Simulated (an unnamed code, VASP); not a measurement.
## InSe: VASP beside the unnamed code

Aim: how closely do two programs agree when they are given the same cell, functional and k mesh?

Program: the unnamed code. Level of theory: plane waves, with VASP 6.6.1 beside it; relaxation of cell and atoms at PBEsol. Results are calculated unless marked as measured.

### Step 1. The starting structure

It takes space group R3m (No. 160, trigonal). Conventional cell: a = 4.000 Å, b = 4.000 Å, c = 24.950 Å, α = 90.00°, β = 90.00°, γ = 120.00°. In has 3 Se at 2.64 Å and 1 In at 2.80 Å nearest. Nearest to Se lie 3 In at 2.64 Å. Nearest to Se lie 3 In at 2.64 Å. Farther neighbours and most contacts between anions are not listed.

### Step 2. VASP: relaxation of cell and atoms, PBEsol

The relaxed volume is the usual yardstick between codes: its relative difference is about their pressure difference at one cell divided by the bulk modulus.

Lines of VASP's logs that name or quote its potential files are left out.

INCAR

```
SYSTEM = InSe
PREC = Accurate
ENCUT = 520
EDIFF = 1E-06
NELM = 100
ISMEAR = -1
SIGMA = 0.05
LREAL = .FALSE.
ALGO = Normal
GGA = PS
NBANDS = 25
LORBIT = 11
LWAVE = .FALSE.
LCHARG = .FALSE.
KPAR = 2
IBRION = 2
NSW = 60
ISIF = 3
EDIFFG = -0.01
```

POSCAR

```
InSe
1.0
    2.0000000000      1.1547005384      8.3166666667
   -2.0000000000      1.1547005384      8.3166666667
    0.0000000000     -2.3094010768      8.3166666667
In Se
2 2
Direct
    0.0000000000      0.0000000000      0.0000000000
    0.1122000000      0.1122000000      0.1122000000
    0.6155000000      0.6155000000      0.6155000000
    0.8300000000      0.8300000000      0.8300000000
```

KPOINTS

```
Automatic mesh
0
Gamma
7 7 7
0 0 0
```

Potentials, in the order of the species: In_d and Se (PBE family, release 64).

Started as:

```
$ mpirun -np 2 vasp_std
```

Numbers of over 12 decimals in the logs are rounded to 6 here.

Log:

```text
[banner, memory and clock lines left out]
running    2 mpi-ranks, on    1 nodes
 distrk:  each k-point on    1 cores,    2 groups
 distr:  one band on    1 cores,    1 groups

 POSCAR found type information on POSCAR InSe
 POSCAR found :  2 types and       4 ions
|                                                                             |
|               ----> ADVICE to this user running VASP <----                  |
|                                                                             |
|     You enforced a specific xc type in the INCAR file but a different       |
|     [... a line on the potential file left out ...]
|     I HOPE YOU KNOW WHAT YOU ARE DOING!                                     |
|                                                                             |

 LDA part: xc-table for (Slater+PW92), standard interpolation
 POSCAR, INCAR and KPOINTS ok, starting setup
 FFT: planning ... GRIDC
 FFT: planning ... GRID_SOFT
 FFT: planning ... GRID
 WAVECAR not read
 entering main loop
       N       E                     dE             d eps       ncg     rms          rms(c)
DAV:   1     0.332093239928E+03    0.33209E+03   -0.17446E+04  2201   0.167E+03
DAV:   2     0.226960844606E+02   -0.30940E+03   -0.30266E+03  2235   0.403E+02
DAV:   3    -0.144562639676E+02   -0.37152E+02   -0.36377E+02  2868   0.150E+02
DAV:   4    -0.159866622196E+02   -0.15304E+01   -0.15274E+01  2503   0.321E+01
DAV:   5    -0.160536057239E+02   -0.66944E-01   -0.66930E-01  3557   0.641E+00    0.654E+00
DAV:   6    -0.156233169679E+02    0.43029E+00   -0.93262E-01  2988   0.168E+01    0.394E+00
DAV:   7    -0.155924676793E+02    0.30849E-01   -0.34282E-01  3094   0.470E+00    0.111E+00
DAV:   8    -0.155888887467E+02    0.35789E-02   -0.30320E-02  3327   0.201E+00    0.570E-01
DAV:   9    -0.155889194246E+02   -0.30678E-04   -0.47498E-03  2623   0.496E-01    0.142E-01
DAV:  10    -0.155889336685E+02   -0.14244E-04   -0.31009E-04  3118   0.141E-01    0.698E-02
DAV:  11    -0.155889899116E+02   -0.56243E-04   -0.11799E-04  2670   0.106E-01    0.205E-02
DAV:  12    -0.155889855664E+02    0.43452E-05   -0.14831E-05  3478   0.491E-02    0.126E-02
DAV:  13    -0.155889873844E+02   -0.18180E-05   -0.34241E-06  1977   0.118E-02    0.646E-03
DAV:  14    -0.155889877638E+02   -0.37937E-06   -0.12900E-06  1783   0.163E-02
   1 F= -.15588988E+02 E0= -.15588975E+02  d E =-.155890E+02
[... from here on, the cycles between the ionic steps are left out ...]
   2 F= -.15590907E+02 E0= -.15590893E+02  d E =-.191944E-02
   3 F= -.15591240E+02 E0= -.15591226E+02  d E =-.225175E-02
   6 F= -.15591556E+02 E0= -.15591542E+02  d E =-.316175E-03
   7 F= -.15591604E+02 E0= -.15591590E+02  d E =-.364072E-03
   8 F= -.15591815E+02 E0= -.15591801E+02  d E =-.211302E-03
   9 F= -.15592150E+02 E0= -.15592135E+02  d E =-.546646E-03
  10 F= -.15592384E+02 E0= -.15592368E+02  d E =-.233137E-03
  11 F= -.15592492E+02 E0= -.15592478E+02  d E =-.341447E-03
  12 F= -.15592605E+02 E0= -.15592592E+02  d E =-.113457E-03
  13 F= -.15592862E+02 E0= -.15592850E+02  d E =-.370508E-03
  14 F= -.15593010E+02 E0= -.15593001E+02  d E =-.518508E-03
  15 F= -.15593129E+02 E0= -.15593119E+02  d E =-.118161E-03
  16 F= -.15593144E+02 E0= -.15593134E+02  d E =-.133069E-03
 curvature:  -1.10 expect dE=-0.594E-04 dE for cont linesearch -0.604E-07
 trial: gam= 0.07947 g(F)=  0.370E-04 g(S)=  0.171E-04 ort = 0.485E-05 (trialstep = 0.857E+00)
 search vector abs. value=  0.576E-04
 bond charge predicted
       N       E                     dE             d eps       ncg     rms          rms(c)
DAV:   1    -0.155932289306E+02   -0.84527E-04   -0.40915E-03  3278   0.533E-01    0.499E-02
DAV:   2    -0.155931846009E+02    0.44330E-04   -0.15457E-04  3272   0.161E-01    0.220E-02
DAV:   3    -0.155931705057E+02    0.14095E-04   -0.29018E-05  3052   0.611E-02    0.929E-03
DAV:   4    -0.155931695767E+02    0.92902E-06   -0.48199E-06  2379   0.187E-02
  17 F= -.15593170E+02 E0= -.15593160E+02  d E =-.260750E-04
 trial-energy change:   -0.000026  1 .order   -0.000031   -0.000047   -0.000015
 step:   1.2462(harm=  1.2462)  dis= 0.00097  next Energy=   -15.593177 (dE=-0.340E-04)
 reached required accuracy - stopping structural energy minimisation
```

OUTCAR, selected parts (step 2):

```text
ion  position               nearest neighbor table
   1  0.000  0.000  0.000-   3 2.64   3 2.64   3 2.64   2 2.80
   2  0.112  0.112  0.112-   4 2.64   4 2.64   4 2.64   1 2.80
   3  0.615  0.615  0.615-   1 2.64   1 2.64   1 2.64
   4  0.830  0.830  0.830-   2 2.64   2 2.64   2 2.64

  LATTYP: Found a trigonal (rhomboedric) cell.
 ALAT       =     8.6313543421
 COS(alpha) =     0.8926178500

 Subroutine GETGRP returns: Found  6 space group operations
 (whereof  6 operations were pure point group operations)

The static configuration has the point symmetry C_3v.

 Found     44 irreducible k-points:

   k-points           NKPTS =     44   k-points in BZ     NKDIM =     44   number of bands    NBANDS=     25

   dimension x,y,z NGX =    64 NGY =   64 NGZ =   64
   dimension x,y,z NGXF=   128 NGYF=  128 NGZF=  128

   ENCUT  =  520.0 eV  38.22 Ry    6.18 a.u.  16.05 16.05 16.05*2*pi/ulx,y,z

   NELECT =      38.0000    total number of electrons

 k-points in reciprocal lattice and weights: Automatic mesh
   0.00000000  0.00000000  0.00000000       0.003
   0.14285714  0.00000000  0.00000000       0.017
   0.28571429  0.00000000  0.00000000       0.017
   0.42857143 -0.00000000  0.00000000       0.017
   0.14285714  0.14285714  0.00000000       0.017
   0.28571429  0.14285714  0.00000000       0.035
   0.42857143  0.14285714 -0.00000000       0.035
  -0.42857143  0.14285714  0.00000000       0.035
  -0.28571429  0.14285714 -0.00000000       0.035
[...]
0.42857143  0.42857143  0.42857143       0.006
  -0.42857143  0.42857143  0.42857143       0.017

 average (electrostatic) potential at core
       1 -97.0343       2 -97.0339       3 -54.0556       4 -54.0559

 E-fermi :   4.1624

 k-point     1 :       0.0000    0.0000    0.0000
  band No.  band energies     occupation
    ...
     15       2.3953      2.00000
     16       2.6657      2.00000
     17       2.6657      2.00000
     18       2.7571      2.00000
     19       2.7571      2.00000
     20       5.5914      0.00000
     21       5.9518      0.00000
     22       8.2489      0.00000
     23       8.2489      0.00000
     24       9.1609      0.00000
    ...

 k-point     2 :       0.1429    0.0000    0.0000
  band No.  band energies     occupation
    ...
     15       1.4670      2.00000
     16       2.2163      2.00000
     17       2.4167      2.00000
     18       2.5453      2.00000
     19       2.8514      2.00000
     20       5.9947      0.00000
     21       6.6740      0.00000
     22       7.5024      0.00000
     23       8.4329      0.00000
     24       8.6218      0.00000
    ...

 k-point     3 :       0.2857    0.0000    0.0000
  band No.  band energies     occupation
    ...
     15       0.2464      2.00000
     16       1.8999      2.00000
     17       1.9690      2.00000
     18       2.0992      2.00000
     19       2.8750      2.00000
     20       5.6334      0.00000
     21       6.0273      0.00000
     22       7.8086      0.00000
     23       8.1616      0.00000
     24       8.6355      0.00000
    ...

  Total        0.0256783      0.0256783      0.0004632     -0.0000000     -0.0000000     -0.0000000
  in kB        0.3514173      0.3514173      0.0063390     -0.0000000     -0.0000000     -0.0000000
  external PRESSURE =       0.2363912 kB  Pullay stress =       0.0000000 kB

  energy-cutoff  :      520.00
  volume of cell :      117.07
      direct lattice vectors                 reciprocal lattice vectors
     2.004991781  1.157582545  8.406926193     0.249377581  0.143978213  0.039649847
    -2.004991781  1.157582545  8.406926193    -0.249377581  0.143978213  0.039649847
     0.000000000 -2.315165089  8.406926193     0.000000000 -0.287956427  0.039649847

 POSITION                                       TOTAL-FORCE (eV/Angst)
 -----------------------------------------------------------------------------------
      0.00000      0.00000      0.02671        -0.000000     -0.000000     -0.005339
      0.00000      0.00000      2.80283         0.000000     -0.000000      0.005922
      0.00000      0.00000     15.56094         0.000000      0.000000      0.004159
      0.00000      0.00000     20.89593        -0.000000     -0.000000     -0.004742
 -----------------------------------------------------------------------------------
    total drift:                               -0.000000     -0.000000      0.000310

  FREE ENERGIE OF THE ION-ELECTRON SYSTEM (eV)
  ---------------------------------------------------
  free  energy   TOTEN  =       -15.5931695767 eV

  energy  without entropy=      -15.5931496747  energy(sigma->0) =      -15.59315963

 reached required accuracy - stopping structural energy minimisation

 total charge
# of ion       s       p       d       tot
------------------------------------------
    1        0.859   0.674   9.885  11.418
    2        0.859   0.675   9.885  11.419
    3        1.475   2.321   0.023   3.820
    4        1.475   2.322   0.023   3.820
--------------------------------------------------
tot          4.668   5.992  19.816  30.476

[... 3 further parts left out ...]
```

The bonds form layers, held to each other by dispersion, which PBEsol lacks, so the spacing between them is unreliable.

### Step 3. The unnamed code: relaxation of cell and atoms, PBEsol

The unnamed code runs on its default PAW (the set named soft_2) files.

The same cell, functional, mesh and smearing now go to the unnamed code, which takes its cutoff from its data sets.

input.yaml

```yaml
crystal:
  lattice:
    - [2.0, 1.1547005384, 8.3166666667]
    - [-2.0, 1.1547005384, 8.3166666667]
    - [0.0, -2.3094010768, 8.3166666667]
  atoms:
    - { symbol: In, position: [0.0, 0.0, 0.0] }
    - { symbol: In, position: [0.1122, 0.1122, 0.1122] }
    - { symbol: Se, position: [0.6155, 0.6155, 0.6155] }
    - { symbol: Se, position: [0.83, 0.83, 0.83] }
hamiltonian:
  xc: pbesol
  pseudopotentials: { kind: paw }
kpoints:
  mp_grid: { grid: [7, 7, 7] }
scf:
  occupations: { method: fermi_dirac, width: 0.05 }
relax:
  f_tol: 0.01
  max_steps: 60
  cell: { stress_tol: 0.05 }
output:
  forces: true
  stress: true
```

Started as:

```
$ dft run input.yaml --threads 4 --pin off --max-ram 9216MiB --backend cpu --events-out ev --progress --plain --runs-dir out
```

Log:

```text
basis.fft_grid_basis auto: the FFT boxes are laid along the combinations [[1, 0, -1], [0, 1, -1], [0, 0, 1]] of the cell's own vectors, 4.000, 4.000 and 8.631 Å long. The dense box has 27×27×60 points. Along the cell's own vectors, as sized, it would have 60×60×60, 4.94 times as many. Of the 6 symmetry operations that the crystal satisfies within crystal.symmetry.tolerance (time reversal apart; of a slab, those that  [...]
Engine: dft, aarch64-unknown-linux-gnu
Pseudopotentials: kind: paw
Pseudopotential: In, paw, valence charge 13, recommended cutoff 420 eV (normal), In.paw
Pseudopotential: Se, paw, valence charge 16, recommended cutoff 420 eV (normal), Se.paw
Functional definition: PBEsol
  exchange = pbesol_x
  correlation = pbesol_c
Crystal: 4 atoms, lattice volume = 115.239 Å³
Basis set: ecut = 420 eV, 2283 PW (Γ), FFT grids on a1−a3, a2−a3, a3, exchange–correlation on 54×54×120 points (8 copies of the dense FFT grid, shifted against one another)
Bands: 35, of which v1, the nominal top of the filled ones, is band 29 counted from 1 (28 counted from 0)
Symmetry: 6 space group operations
Space group: R3m (ITA 160), of the structure as read, at distance tolerance 4.9e-5 Å
k-points: 44 of 343 (time reversal used)
Non-local potential: In, projectors of the file, l = 0: 2, l = 1: 2, l = 2: 2, l = 3: 2
Non-local potential: Se, projectors of the file, l = 0: 2, l = 1: 2, l = 2: 3, l = 3: 1
PAW form: soft (Blöchl's): semilocal exchange-correlation on the pseudo side does not see the compensation charge
PAW frozen core: In, regenerated for the run's functional, and the local potential with it (the file was generated under x = pbe(κ = 0.804, μ = 0.219515), c = pbe(β = 0.066725))
PAW frozen core: Se, regenerated for the run's functional, and the local potential with it (the file was generated under x = pbe(κ = 0.804, μ = 0.219515), c = pbe(β = 0.066725))
PAW one-centre angular grid: In, 590 points (default); XC on 64 Gauss nodes
PAW one-centre angular grid: Se, 590 points (default); XC on 64 Gauss nodes
Initial density: superposition of atomic densities (neutral atoms: chi_scale 0, normalization atom), corrected by the library's trained network
Initial wavefunctions: pseudopotential atomic-orbital guess
Functional: x = pbesol(κ = 0.804, μ = 0.123457), c = pbesol(β = 0.046)
SCF iter   1: F=—  HF=-21901.166329 eV  |F-HF|=—  |Δ(HF+E_count)|=         —  Δρ=4.17e-3  dr2=4.44e-2  ethr=1.77e-3  ⟨swp⟩=6.7  Hψ=6526  notcnv=0
preconditioner: auto → Resta (q_TF=auto, 2.433 Å⁻¹)  ε∞=3.4  [insulator: Δε(μ)=0.658 eV  Ē_g=13.877 eV  σ=0.050 eV  W_gap=1.00  n_scr=30 (ndim 8)  ℏωp=21.3 eV  f_vac=0.077  D(μ)=0.00/eV (n_scr^D=0)  ε∞_Penn≈3.4]
SCF iter   2: F=—  HF=-21901.154926 eV  |F-HF|=—  |Δ(HF+E_count)|=   1.14e-2  Δρ=1.55e-3  dr2=2.91e-3  ethr=7.65e-5  ⟨swp⟩=2.1  Hψ=2161  notcnv=0  defer=47
SCF iter   3: F=—  HF=-21901.154512 eV  |F-HF|=—  |Δ(HF+E_count)|=   4.14e-4  Δρ=6.51e-4  dr2=5.97e-4  ethr=5.02e-6  ⟨swp⟩=2.0  Hψ=2196  notcnv=0  defer=47
SCF iter   4: F=—  HF=-21901.154575 eV  |F-HF|=—  |Δ(HF+E_count)|=   6.31e-5  Δρ=1.97e-4  dr2=5.53e-5  ethr=1.03e-6  ⟨swp⟩=2.0  Hψ=1795  notcnv=0  defer=47
SCF iter   5: F=—  HF=-21901.154607 eV  |F-HF|=—  |Δ(HF+E_count)|=   3.22e-5  Δρ=4.03e-5  dr2=2.19e-6  ethr=9.54e-8  ⟨swp⟩=2.0  Hψ=1889  notcnv=0  defer=47
SCF iter   6: F=—  HF=-21901.154610 eV  |F-HF|=—  |Δ(HF+E_count)|=   2.89e-6  Δρ=8.80e-6  dr2=1.18e-7  ethr=3.77e-9  ⟨swp⟩=2.0  Hψ=1931  notcnv=0  defer=47
SCF iter   7: F=-21901.154610 eV  HF=-21901.154610 eV  |F-HF|=6.08e-9  |Δ(HF+E_count)|=   1.59e-7  Δρ=3.00e-6  dr2=1.16e-8  ethr=1.72e-10  ⟨swp⟩=4.0  Hψ=4817  notcnv=0
SCF 1 converged in 7 iterations: F = -21901.154610 eV  dr2 = 1.16e-8
  greatest PAW one-centre occupation: 1.000 electrons in one spin orbital (limit 2), on the Se atom at site 3 (counted from 0), in its partial waves of l = 2
relax step   1: F+E_penalty+E_count = -21901.15461040 eV  Δ(F+E_penalty+E_count) = +0.000e0 eV  max|allowed force component| = 1.525e-1 eV/Å  Δτ_max = 0.0000 Å  P = +0.251 GPa  Ω = 115.239 Å³  (7 SCF iters, dr2 threshold 1.00e-7 eV, accepted)
[...]
relax step   2: F+E_penalty+E_count = -21901.13772101 eV  Δ(F+E_penalty+E_count) = +1.689e-2 eV  max|allowed force component| = 4.448e-1 eV/Å  Δτ_max = 0.0901 Å  P = +0.381 GPa  Ω = 117.954 Å³  energy of the carried Pulay correction = -4.741e-4 eV  (7 SCF iters, dr2 threshold 4.00e-7 eV, rejected (line search))
[...]
relax step   3: F+E_penalty+E_count = -21901.15821359 eV  Δ(F+E_penalty+E_count) = -3.603e-3 eV  max|allowed force component| = 8.000e-3 eV/Å  Δτ_max = 0.0332 Å  P = -0.046 GPa  Ω = 116.987 Å³  energy of the carried Pulay correction = -3.074e-4 eV  (10 SCF iters, accepted)
[...]
relax step   4: F+E_penalty+E_count = -21901.15833068 eV  Δ(F+E_penalty+E_count) = -1.171e-4 eV  max|allowed force component| = 2.732e-3 eV/Å  Δτ_max = 0.0063 Å  P = +0.005 GPa  Ω = 117.091 Å³  energy of the carried Pulay correction = -3.254e-4 eV  (6 SCF iters, dr2 threshold 1.32e-8 eV, accepted)
[...]
relax step   5: F+E_penalty+E_count = -21901.15834126 eV  Δ(F+E_penalty+E_count) = -1.058e-5 eV  max|allowed force component| = 1.089e-2 eV/Å  Δτ_max = 0.0040 Å  P = -0.007 GPa  Ω = 117.200 Å³  energy of the carried Pulay correction = -3.442e-4 eV  (6 SCF iters, dr2 threshold 8.04e-9 eV, accepted)
[...]
relax step   6: F+E_penalty+E_count = -21901.15835472 eV  Δ(F+E_penalty+E_count) = -1.347e-5 eV  max|allowed force component| = 5.507e-4 eV/Å  Δτ_max = 0.0020 Å  P = -0.001 GPa  Ω = 117.284 Å³  energy of the carried Pulay correction = -3.589e-4 eV  (6 SCF iters, dr2 threshold 7.41e-9 eV, accepted)
[...]
relax step   7: F+E_penalty+E_count = -21901.15871224 eV  Δ(F+E_penalty+E_count) = -3.575e-4 eV  max|allowed force component| = 5.811e-4 eV/Å  Δτ_max = 0.0000 Å  P = -0.002 GPa  Ω = 117.284 Å³  stress off target by 3.91e-3 GPa  SCF on the basis re-selected at this cell (its energy is not comparable with the rows above)  (7 SCF iters)
basis re-selected at this cell: Δ(F+E_penalty+E_count) = -3.575e-4 eV, ΔP = -0.001 GPa vs the last step (what re-selecting the basis moved, of the pressure what is left beyond the Pulay correction that the steps carried, after the strain that the cell walked since its last selection, with what the two solves' SCF thresholds leave and, on support functions, any second-order correction that the steps lacked; it is no m [...]
SCF converged after 7 iterations
Free energy (F): -21901.158712 eV
Harris-Foulkes:  -21901.158712 eV  (|F-HF|=2.55e-11)
Internal energy: -21901.158694 eV  (E = F + TS)
E sigma→0 (E₀):  -21901.158703 eV
Entropy (-TS):   -0.000018 eV (-0.005 meV/atom)
Fermi energy:    7.311455 eV
--- Per-component energies (eV) ---
  E_band       = -922.980765
  E_kinetic    = 723.098031
  E_local      = -7923.406687  (includes V_loc(G=0)·N_el)
  E_nonlocal   = -448.443151
  E_hartree    = 3645.636828
  E_xc         = -632.900920
  E_vxc        = -394.995160  (∫ρ·V_xc dr)
  E_paw        = -11904.091512  (= ΣΔE_a)
  E_vpaw       = -170.506411  (= ΣTr[D̂ρ^β])
  E_aug_tail   = -0.001160  (compensation charges beyond the density's cutoff)
  E_ewald      = -5363.538830
  E_core_change = 2.488706  (= ΣΔE_core)
  E_smearing   = -0.000018  (= −TS)
  E_closure    = 0.000000  (closes the sum)
  Σ components = -21901.158712   (vs F -21901.158712, Δ=0.00e0)
--- Forces (eV/Å), atoms counted from 1 ---
  atom   1  In     0.00000000     0.00000000     0.00053115
  atom   2  In     0.00000000     0.00000000    -0.00058102
  atom   3  Se    -0.00000000    -0.00000000     0.00007065
  atom   4  Se    -0.00000000    -0.00000000    -0.00002056
  max |Σ_I F_I| component: 2.18e-7 eV/Å
--- Stress (GPa, compression-positive) ---
       -0.000548       0.000000       0.000000
       -0.000000      -0.000548      -0.000000
        0.000000       0.000000      -0.003909
  P = ⅓ Tr σ = -0.0017 GPa (-0.017 kbar)
--- Relaxed structure (6 steps of the walk, 5 accepted, 1 SCFs on fresh bases) ---
  F+E_penalty+E_count = -21901.15871224 eV   max|allowed force component| = 5.811e-4 eV/Å   (the final SCF, on the basis selected at the relaxed cell)
  cell:  # Å, volume = 117.2844 Å³
    - [2.005226, 1.157718, 8.420209]
    - [-2.005226, 1.157718, 8.420209]
    - [4.412747884071831e-18, -2.315436, 8.420209]
  atoms:
    - { symbol: In, position: [0.0011299, 0.0011299, 0.0011299] }
    - { symbol: In, position: [0.111061, 0.111061, 0.111061] }
    - { symbol: Se, position: [0.617283, 0.617283, 0.617283] }
    - { symbol: Se, position: [0.828226, 0.828226, 0.828226] }
```

Elapsed: 26 s, on 4 threads of Arm Neoverse V1, shared host; peak memory 0.48 GiB; 1.7 min of CPU time.

### Step 4. Comparison

Known differences besides the PAW data sets themselves: both relaxations stop at a tolerance, which leaves soft axes loose, and VASP keeps its plane-wave basis; the data sets hold 58 valence electrons in the unnamed code (default PAW (the set named soft_2) files) and 38 in VASP; the cutoff is 420 eV in the unnamed code and 520 eV in VASP; the unnamed code makes its cores anew for this functional, VASP keeps those of its PBE data sets; VASP leaves aspherical gradient terms in its spheres out (LASPH is not set), the unnamed code keeps them; the unnamed code adds a Pulay correction to the stress that steers its cell, VASP none. Total energies have different zeros and are not compared.

Both answers:

| quantity | unnamed code | VASP | difference |
| --- | --- | --- | --- |
| volume (Å³) | 117.28 | 117.07 | +0.18 % |
| edge a after relaxation, in the typed setting (Å) | 8.733 | 8.720 | +0.15 % |

The walks stopped with 0.00 GPa left in the unnamed code and 0.02 GPa in VASP; each walk ends within a tolerance, so the volume difference is uncertain by about these residues over the bulk modulus, most in soft cells.

### Step 5. What came out

- difference in volume (relaxation of cell and atoms, PBEsol): 0.18 %

What this shows: The difference in volume is 0.18 % (relaxation of cell and atoms, PBEsol), within the 1.2 % picked in this series as the mark of a large difference, as far as the stopping tolerances let one tell. Differences of this kind measure data sets and numerical settings, not the functional's error against experiment.

[Lines on the potential files, build, host, timing and source positions are cut from VASP's logs without a mark.]

[Logs are printed without paths, hosts, clocks, repeated set-up lines and the standing remarks that a program may print on its own settings, such as how far it seeks lower states.]

[Hosts, paths, dates, database ids (printed as entryN), source tags and the programs' standing remarks are cut or masked in the printed files.]
